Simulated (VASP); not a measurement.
# MnRu (P-6m2) in VASP: notebook

The runs below take MnRu through single point, with PBEsol.

All numbers are computed with VASP 6.6.1; they aren't measurements. Logs are shortened: lines on timing, memory, paths and dates and some standing lists are left out, and cuts for length are marked.

**1. The cell of the first run**

It takes space group P-6m2 (No. 187, hexagonal). The conventional cell has a = 2.625 Å, b = 2.625 Å, c = 4.066 Å, α = 90.00°, β = 90.00°, γ = 120.00°. Mn (site symmetry -6m2) has 6 Ru at 2.54 Å and 6 Mn at 2.63 Å within 3.3 Å. Within 3.3 Å of Ru (site symmetry -6m2) lie 6 Mn at 2.54 Å and 6 Ru at 2.63 Å.

**2. Single point, PBEsol, collinear spin, ferromagnetic start**

INCAR reads:

```
SYSTEM = MnRu
PREC = Accurate ; ENCUT = 520
EDIFF = 1E-6 ; ISMEAR = -1
SIGMA = 0.05 ; LREAL = .False.
LASPH = .True. ; NELM = 150
ALGO = Normal ; ISIF = 2
LWAVE = .False. ; LCHARG = .True.
ISPIN = 2 ; MAGMOM = 4 1.5
LORBIT = 11 ; LMAXMIX = 4
GGA = PS ; LELF = .True.
LVHAR = .True. ; NBANDS = 24
```

KPOINTS reads:

```
regular mesh
0
Gamma
  13 13 7
  0 0 0
```

POSCAR reads:

```
MnRu
1.0
    2.6252191426      0.0000000000      0.0000000000
   -1.3126095713      2.2735064680      0.0000000000
    0.0000000000      0.0000000000      4.0655071500
Mn Ru
1 1
Direct
    0.6666666667      0.3333333333      0.5000000000
    0.3333333333      0.6666666667      0.0000000000
```

Potentials or basis: VASP PAW PBE potentials, release 64 (Mn_pv, Ru_pv).

Run with:

```sh
$ cat potpaw_PBE.64/Mn_pv/POTCAR potpaw_PBE.64/Ru_pv/POTCAR > POTCAR
$ mpirun -np 1 vasp_std > vasp.out
```

OUTCAR:

```text
SYSTEM = MnRu
   PREC = Accurate
   ENCUT = 520
   EDIFF = 1E-6
   ISMEAR = -1
   LREAL = .False.
   LASPH = .True.
   NELM = 150
   ISIF = 2
   ISPIN = 2
   LORBIT = 11
   GGA = PS

 ion  position               nearest neighbor table
   1  0.667  0.333  0.500-   2 2.54   2 2.54   2 2.54   2 2.54   2 2.54   2 2.54
   2  0.333  0.667  0.000-   1 2.54   1 2.54   1 2.54   1 2.54   1 2.54   1 2.54

  LATTYP: Found a hexagonal cell.
 ALAT       =     2.6252191426
 C/A-ratio  =     1.5486353440

  Lattice vectors:

 A1 = (   2.6252191426,   0.0000000000,   0.0000000000)
 A2 = (  -1.3126095713,   2.2735064680,   0.0000000000)
 A3 = (   0.0000000000,   0.0000000000,   4.0655071500)

Analysis of symmetry for initial positions (statically):
=====================================================================
 Subroutine PRICEL returns:
 Original cell was already a primitive cell.

 Routine SETGRP: Setting up the symmetry group for a
 hexagonal supercell.

 Subroutine GETGRP returns: Found 12 space group operations
 (whereof 12 operations were pure point group operations)
 out of a pool of 24 trial point group operations.

The static configuration has the point symmetry D_3h.

Analysis of symmetry for dynamics (positions and initial velocities):
=====================================================================
 Subroutine PRICEL returns:
 Original cell was already a primitive cell.

 Routine SETGRP: Setting up the symmetry group for a
 hexagonal supercell.

 Subroutine GETGRP returns: Found 12 space group operations
 (whereof 12 operations were pure point group operations)
 out of a pool of 24 trial point group operations.

The dynamic configuration has the point symmetry D_3h.

Analysis of structural, dynamic, and magnetic symmetry:
=====================================================================
 Subroutine PRICEL returns:
 Original cell was already a primitive cell.

 Routine SETGRP: Setting up the symmetry group for a
 hexagonal supercell.

 Subroutine GETGRP returns: Found 12 space group operations
 (whereof 12 operations were pure point group operations)
 out of a pool of 24 trial point group operations.

The overall configuration has the point symmetry D_3h.

 Subroutine INISYM returns: Found 12 space group operations
 (whereof 12 operations are pure point group operations),
 and found     1 'primitive' translations

----------------------------------------------------------------------------------------

                                     Primitive cell

  volume of cell :      24.2648

  direct lattice vectors                    reciprocal lattice vectors
     2.625219143  0.000000000  0.000000000     0.380920581  0.219924600  0.000000000
    -1.312609571  2.273506468  0.000000000     0.000000000  0.439849199  0.000000000
     0.000000000  0.000000000  4.065507150     0.000000000  0.000000000  0.245971773

  length of vectors
     2.625219143  2.625219143  4.065507150     0.439849199  0.439849199  0.245971773

  position of ions in fractional coordinates (direct lattice)
     0.666666667  0.333333333  0.500000000
     0.333333333  0.666666667  0.000000000

  ion indices of the primitive-cell ions
   primitive index   ion index
                 1           1
                 2           2

----------------------------------------------------------------------------------------

 KPOINTS: regular mesh

Automatic generation of k-mesh.
 Grid dimensions read from file:
 generate k-points for:   13   13    7

 Generating k-lattice:

  Cartesian coordinates                     Fractional coordinates (reciprocal lattice)
     0.029301583  0.016917277  0.000000000     0.076923077  0.000000000  0.000000000
     0.000000000  0.033834554  0.000000000     0.000000000  0.076923077  0.000000000
     0.000000000  0.000000000  0.035138825     0.000000000  0.000000000  0.142857143

  Length of vectors
     0.033834554  0.033834554  0.035138825

  Shift w.r.t. Gamma in fractional coordinates (k-lattice)
     0.000000000  0.000000000  0.000000000

 Subroutine IBZKPT returns following result:
 ===========================================

 Found     84 irreducible k-points:

 Following reciprocal coordinates:
            Coordinates               Weight
  0.000000  0.000000  0.000000      1.000000
  0.076923  0.000000  0.000000      6.000000
  0.153846 -0.000000  0.000000      6.000000
  0.230769 -0.000000  0.000000      6.000000
  0.307692 -0.000000  0.000000      6.000000
  0.384615 -0.000000  0.000000      6.000000
[... 16 lines left out ...]
  0.076923  0.000000  0.142857     12.000000
  0.153846 -0.000000  0.142857     12.000000
 [... further k-points ...]
   k-points           NKPTS =     84   k-points in BZ     NKDIM =     84   number of bands    NBANDS=     24
   number of dos      NEDOS =    301   number of ions     NIONS =      2
   total plane-waves  NPLWV =  12000
   dimension x,y,z NGX =    20 NGY =   20 NGZ =   30
   dimension x,y,z NGXF=    40 NGYF=   40 NGZF=   60
   ions per type =               1   1
   NGX,Y,Z   is equivalent  to a cutoff of  12.67, 12.67, 12.27 a.u.
   NGXF,Y,Z  is equivalent  to a cutoff of  25.33, 25.33, 24.54 a.u.
 SYSTEM =  MnRu
   PREC   = accura    normal or accurate (medium, high low for compatibility)
   ISTART =      0    job   : 0-new  1-cont  2-samecut
   ICHARG =      2    charge: 1-file 2-atom 10-const
   ISPIN  =      2    spin polarized calculation?
   LNONCOLLINEAR =      F non collinear calculations
   LSORBIT =      F    spin-orbit coupling
   LASPH  =      T    aspherical Exc in radial PAW
   ENCUT  =  520.0 eV  38.22 Ry    6.18 a.u.   4.88  4.88  7.56*2*pi/ulx,y,z
   NELM   =    150;   NELMIN=  2; NELMDL= -5     # of ELM steps
   EDIFF  = 0.1E-05   stopping-criterion for ELM
   LREAL  =      F    real-space projection
   EDIFFG = 0.1E-04   stopping-criterion for IOM
   NSW    =      0    number of steps for IOM
   IBRION =     -1    ionic relax: 0-MD 1-quasi-New 2-CG
   NFREE  =      0    steps in history (QN), initial steepest desc. (CG)
   ISIF   =      2    stress and relaxation
   ISYM   =      2    0-nonsym 1-usesym 2-fastsym
   POTIM  = 0.5000    time-step for ionic-motion
   TEBEG  =    0.0;   TEEND  =   0.0 temperature during run
   PSTRESS=    0.0 pullay stress
   NELECT =      27.0000    total number of electrons
   NUPDOWN=      -1.0000    fix difference up-down
   EMIN   =  10.00;   EMAX   =-10.00  energy-range for DOS
   EFERMI =   0.00;   METHOD = LEGACY
   ISMEAR =    -1;   SIGMA  =   0.05  broadening in eV -4-tet -1-fermi 0-gaus
   EFERMI_NEDOS =   21; number of points for ismear=-14 and -15
   IALGO  =     38    algorithm
   IMIX   =      4    mixing-type and parameters
     AMIX     =   0.40;   BMIX     =  1.00
     AMIX_MAG =   1.60;   BMIX_MAG =  1.00
  volume/ion in A,a.u.               =      12.13        81.87
  Fermi-wavevector in a.u.,A,eV,Ry     =   1.696435  3.205798 39.156100  2.877892
  Thomas-Fermi vector in A             =   2.777298
   LORBIT       =     11    0 simple, 1 ext, 2 COOP (PROOUT), +10 PAW based schemes
   GGA     = PS    functional components
   LHFCALC =     F    Hartree Fock is set to
   AEXX    =    0.0000 exact exchange contribution
   IVDW    =     0    specifies the selected vdW correction
   LEPSILON=     F    determine dielectric tensor
   LRPA    =     F    only Hartree local field effects (RPA)
 spin polarized calculation
  energy-cutoff  :      520.00
  volume of cell :       24.26
 maximum number of plane-waves:       679
 NGX is ok and might be reduce to    20
   NGX =  9   NGY =  9   NGZ = 15

 number of electron      27.0000017 magnetization       0.0000638

 Free energy of the ion-electron system (eV)
  ---------------------------------------------------
  ext. energy  EPLUGINS =         0.00000000
  ---------------------------------------------------
  free energy    TOTEN  =       -19.83720065 eV

  energy without entropy =      -19.82135826  energy(sigma->0) =      -19.82927946

 E-fermi :  11.6462     XC(G=0): -14.2413

 val. band max:       11.6274491633   @ k =   0.0769   0.0000   0.1429
 cond. band min:      11.6859120883   @ k =   0.4615  -0.0000   0.4286
 fundamental gap:      0.0584629250
 Fermi energy:        11.6462277897

 spin component 1

 k-point     1 :       0.0000    0.0000    0.0000
  band No.  band energies     occupation
      1     -36.2530      1.00000
      2     -35.9629      1.00000
      3     -35.9629      1.00000
      4     -31.1903      1.00000
      5     -30.7290      1.00000
      6     -30.7290      1.00000
[... 16 lines left out ...]
     23      33.2277      0.00000
     24      35.0104      0.00000
[... 598 lines left out ...]
      2     -36.0361      1.00000
      3     -35.9803      1.00000
      4     -31.1790      1.00000
      5     -30.9514      1.00000
      6     -30.7804      1.00000
[... 16 lines left out ...]
     23      31.7456      0.00000
     24      31.7915      0.00000

 [... further k-points ...]

 spin component 2

 k-point     1 :       0.0000    0.0000    0.0000
  band No.  band energies     occupation
      1     -36.2529      1.00000
      2     -35.9628      1.00000
      3     -35.9628      1.00000
      4     -31.1903      1.00000
      5     -30.7291      1.00000
      6     -30.7291      1.00000
[... 16 lines left out ...]
     23      33.2277      0.00000
     24      35.0104      0.00000
[... 598 lines left out ...]
      2     -36.0360      1.00000
      3     -35.9802      1.00000
      4     -31.1791      1.00000
      5     -30.9515      1.00000
      6     -30.7805      1.00000
[... 16 lines left out ...]
     23      31.7456      0.00000
     24      31.7916      0.00000

 [... further k-points ...]

------------------------ aborting loop because EDIFF is reached ----------------------------------------

  FORCE on cell =-STRESS in cart. coord.  units (eV):
  Direction    XX          YY          ZZ          XY          YZ          ZX
  --------------------------------------------------------------------------------------
  -------------------------------------------------------------------------------------
  Total       -0.7300280     -0.7300280     -0.5457694      0.0000000     -0.0000000     -0.0000000
  in kB      -48.2029465    -48.2029465    -36.0365577      0.0000000     -0.0000000     -0.0000000
  external PRESSURE =     -44.1474835 kB  Pullay stress =       0.0000000 kB

 VOLUME and BASIS-vectors are now :
 -----------------------------------------------------------------------------
  energy-cutoff  :      520.00
  volume of cell :       24.26
      direct lattice vectors                 reciprocal lattice vectors
     2.625219143  0.000000000  0.000000000     0.380920581  0.219924600  0.000000000
    -1.312609571  2.273506468  0.000000000     0.000000000  0.439849199  0.000000000
     0.000000000  0.000000000  4.065507150     0.000000000  0.000000000  0.245971773

 POSITION                                       TOTAL-FORCE (eV/Angst)
 -----------------------------------------------------------------------------------
      1.31261      0.75784      2.03275        -0.000000      0.000000      0.000000
     -0.00000      1.51567      0.00000         0.000000     -0.000000      0.000000
 -----------------------------------------------------------------------------------
    total drift:                               -0.000001      0.000000      0.000000

  FREE ENERGIE OF THE ION-ELECTRON SYSTEM (eV)
  ---------------------------------------------------
  free  energy   TOTEN  =       -19.8372006548 eV

  energy  without entropy=      -19.8213582587  energy(sigma->0) =      -19.82927946

 total charge

# of ion       s       p       d       tot
------------------------------------------
    1        0.393   6.366   5.126  11.885
    2        0.441   6.350   6.012  12.803
--------------------------------------------------
tot          0.834  12.716  11.138  24.688

 magnetization (x)

# of ion       s       p       d       tot
------------------------------------------
    1        0.000   0.000   0.000   0.000
    2       -0.000  -0.000  -0.000  -0.000
--------------------------------------------------
tot          0.000   0.000   0.000   0.000
```

Run time: 49 s. Hardware: 1 thread of AMD EPYC 9R45 (Zen 5), shared host; peak memory 0.17 GiB.

Results:

```yaml
Free_energy: -19.8372 eV
Pressure: -4.4 GPa
Net_moment: 0.00 μB per cell
Valence_electrons_inside_the_program's_atomic_spheres: Mn 11.88; Ru 12.80
```

Caveat: the starting moments collapsed, and a magnetic state may lie lower; the PAW data sets were made with another functional, which shifts forces and pressure a little.

**3. Single point, PBEsol, collinear spin, ferromagnetic start (volume scaled by 1.06)**

INCAR reads:

```
PREC = Accurate ; ENCUT = 520
EDIFF = 1E-6 ; ISMEAR = -1
SIGMA = 0.05 ; LREAL = F
LASPH = T ; NELM = 150
ALGO = Normal ; ISIF = 2
LWAVE = F ; LCHARG = T
ISPIN = 2 ; MAGMOM = 4 1.5
LORBIT = 11 ; LMAXMIX = 4
GGA = PS ; LELF = T
LVHAR = T ; NBANDS = 24
```

KPOINTS reads:

```
Automatic mesh
0
Gamma
  13 13 7
```

POSCAR reads:

```
MnRu
1.0
    2.6767070995      0.0000000000      0.0000000000
   -1.3383535497      2.3180963466      0.0000000000
    0.0000000000      0.0000000000      4.1452432198
Mn Ru
1 1
Direct
    0.6666666667      0.3333333333      0.5000000000
    0.3333333333      0.6666666667      0.0000000000
```

Potentials or basis: VASP PAW PBE potentials, release 64 (Mn_pv, Ru_pv).

Run with:

```sh
$ cat potpaw_PBE.64/Mn_pv/POTCAR potpaw_PBE.64/Ru_pv/POTCAR > POTCAR
$ mpirun -np 1 vasp_std > vasp.out
```

Wall time 51 s (1 thread of AMD EPYC 9R45 (Zen 5), shared host); peak memory 0.17 GiB.

Results (log left out):

```yaml
Free_energy: -19.7236 eV
Pressure: -19.9 GPa
Net_moment: 0.00 μB per cell
Valence_electrons_inside_the_program's_atomic_spheres: Mn 11.78; Ru 12.68
```

Stress tensor (GPa, compression positive):
```
-20.05   0.00   0.00
  0.00 -20.05   0.00
  0.00   0.00 -19.50
```

Levels at points of the mesh, in eV from the Fermi level:
Spin up:
```csv
k point,band 10,band 11,band 12,band 13,band 14,band 15,band 16,band 17
"(0.00, 0.00, 0.00)",-2.16,-1.09,-0.71,-0.71,-0.65,-0.65,1.32,1.34
```
Spin down:
| k point | band 11 | band 12 | band 13 | band 14 | band 15 | band 16 |
| --- | --- | --- | --- | --- | --- | --- |
| (0.00, 0.00, 0.00) | -1.09 | -0.71 | -0.71 | -0.65 | -0.65 | 1.32 |

Caveat: the starting moments collapsed, and a magnetic state may lie lower; the PAW data sets were made with another functional, which shifts forces and pressure a little.

**4. Single point, PBEsol, collinear spin, ferromagnetic start (volume scaled by 1.12)**

INCAR reads:

```
PREC     = Accurate       # precision mode
ENCUT    = 520            # plane-wave cutoff, eV
EDIFF    = 1E-7           # SCF threshold, eV
ISMEAR   = -1             # smearing method
SIGMA    = 0.05           # smearing width, eV
LREAL    = F              # projectors in reciprocal space
LASPH    = T              # aspherical terms in the spheres
NELM     = 150            # most SCF steps
ALGO     = Normal         # electronic algorithm
ISIF     = 2              # what is computed and relaxed
LWAVE    = F              # write WAVECAR
LCHARG   = F              # write CHGCAR
ISPIN    = 2              # spin polarisation
MAGMOM   = 4 1.5          # initial moments
LORBIT   = 11             # projections on sites
LMAXMIX  = 4              # l up to which the mixer works
GGA      = PS             # functional
NBANDS   = 24             # bands
```

KPOINTS is that of step 3.

POSCAR reads:

```
MnRu
1.0
    2.7262869828      0.0000000000      0.0000000000
   -1.3631434914      2.3610337851      0.0000000000
    0.0000000000      0.0000000000      4.2220243795
Mn Ru
1 1
Direct
    0.6666666667      0.3333333333      0.5000000000
    0.3333333333      0.6666666667      0.0000000000
```

Run with:

```sh
$ cat potpaw_PBE.64/Mn_pv/POTCAR potpaw_PBE.64/Ru_pv/POTCAR > POTCAR
$ mpirun -np 1 vasp_std > vasp.out
```

Run time: 63 s. Hardware: 1 thread of AMD EPYC 9R45 (Zen 5), shared host; peak memory 0.18 GiB.

It converged, with:

* Free energy: -19.4917 eV
* Pressure: -30.7 GPa
* Net moment: 0.00 μB per cell
* Valence electrons inside the program's atomic spheres: Mn 11.68; Ru 12.57

Levels at points of the mesh, in eV from the Fermi level:
Spin up:
```tsv
k point	band 11	band 12	band 13	band 14	band 15	band 16
(0.00, 0.00, 0.00)	-1.00	-0.66	-0.66	-0.60	-0.60	1.23
```
Spin down:
| k point | band 10 | band 11 | band 12 | band 13 | band 14 | band 15 | band 16 | band 17 |
| --- | --- | --- | --- | --- | --- | --- | --- | --- |
| (0.00, 0.00, 0.00) | -1.99 | -1.00 | -0.66 | -0.66 | -0.60 | -0.60 | 1.23 | 1.23 |

Caveat: the starting moments collapsed, and a magnetic state may lie lower; the PAW data sets were made with another functional, which shifts forces and pressure a little.

**5. Single point, PBEsol, collinear spin, ferromagnetic start (volume scaled by 1.2)**

INCAR reads:

```
PREC = Accurate
ENCUT = 520
EDIFF = 1E-6
ISMEAR = -1
SIGMA = 0.05
LREAL = False
LASPH = True
NELM = 150
ALGO = Normal
ISIF = 2
LWAVE = False
LCHARG = True
ISPIN = 2
MAGMOM = 4 1.5
LORBIT = 11
LMAXMIX = 4
GGA = PS
LELF = True
LVHAR = True
NBANDS = 24
```

KPOINTS reads:

```
regular mesh
0
Gamma
  13 13 7
```

POSCAR reads:

```
MnRu
1.0
    2.7897116179      0.0000000000      0.0000000000
   -1.3948558089      2.4159611303      0.0000000000
    0.0000000000      0.0000000000      4.3202460110
Mn Ru
1 1
Direct
    0.6666666667      0.3333333333      0.5000000000
    0.3333333333      0.6666666667      0.0000000000
```

Run with:

```sh
$ cat potpaw_PBE.64/Mn_pv/POTCAR potpaw_PBE.64/Ru_pv/POTCAR > POTCAR
$ mpirun -np 1 vasp_std > vasp.out
```

Run time: 54 s. Hardware: 1 thread of AMD EPYC 9R45 (Zen 5), shared host; peak memory 0.2 GiB.

The run converged. Its results:

```
Free energy                                           : -19.0695 eV
Pressure                                              : -36.3 GPa
Band gap on the k mesh                                : zero (filled and empty bands overlap)
Net moment                                            : 1.01 μB per cell
Site moments                                          : Mn +1.35; Ru -0.37 μB
Valence electrons inside the program's atomic spheres : Mn 11.58; Ru 12.47
```

Stress tensor (GPa, compression positive):
```
-36.75   0.00   0.00
  0.00 -36.75   0.00
  0.00   0.00 -35.27
```

Levels at points of the mesh, in eV from the Fermi level:
Spin up:
```
           k point  band 12  band 13  band 14  band 15  band 16  band 17
(0.00, 0.00, 0.00)    -1.09    -1.09    -0.95    -0.95     0.90     0.90
```
Spin down:
| k point | band 11 | band 12 | band 13 | band 14 | band 15 | band 16 |
| --- | --- | --- | --- | --- | --- | --- |
| (0.00, 0.00, 0.00) | -0.56 | -0.49 | -0.49 | 0.06 | 0.06 | 1.18 |

Caveat: the PAW data sets were made with another functional, which shifts forces and pressure a little; the moment fell far below its start of 4 μB, so a state of higher moment may lie lower in energy.

(Part 1 of 2 ends here.)
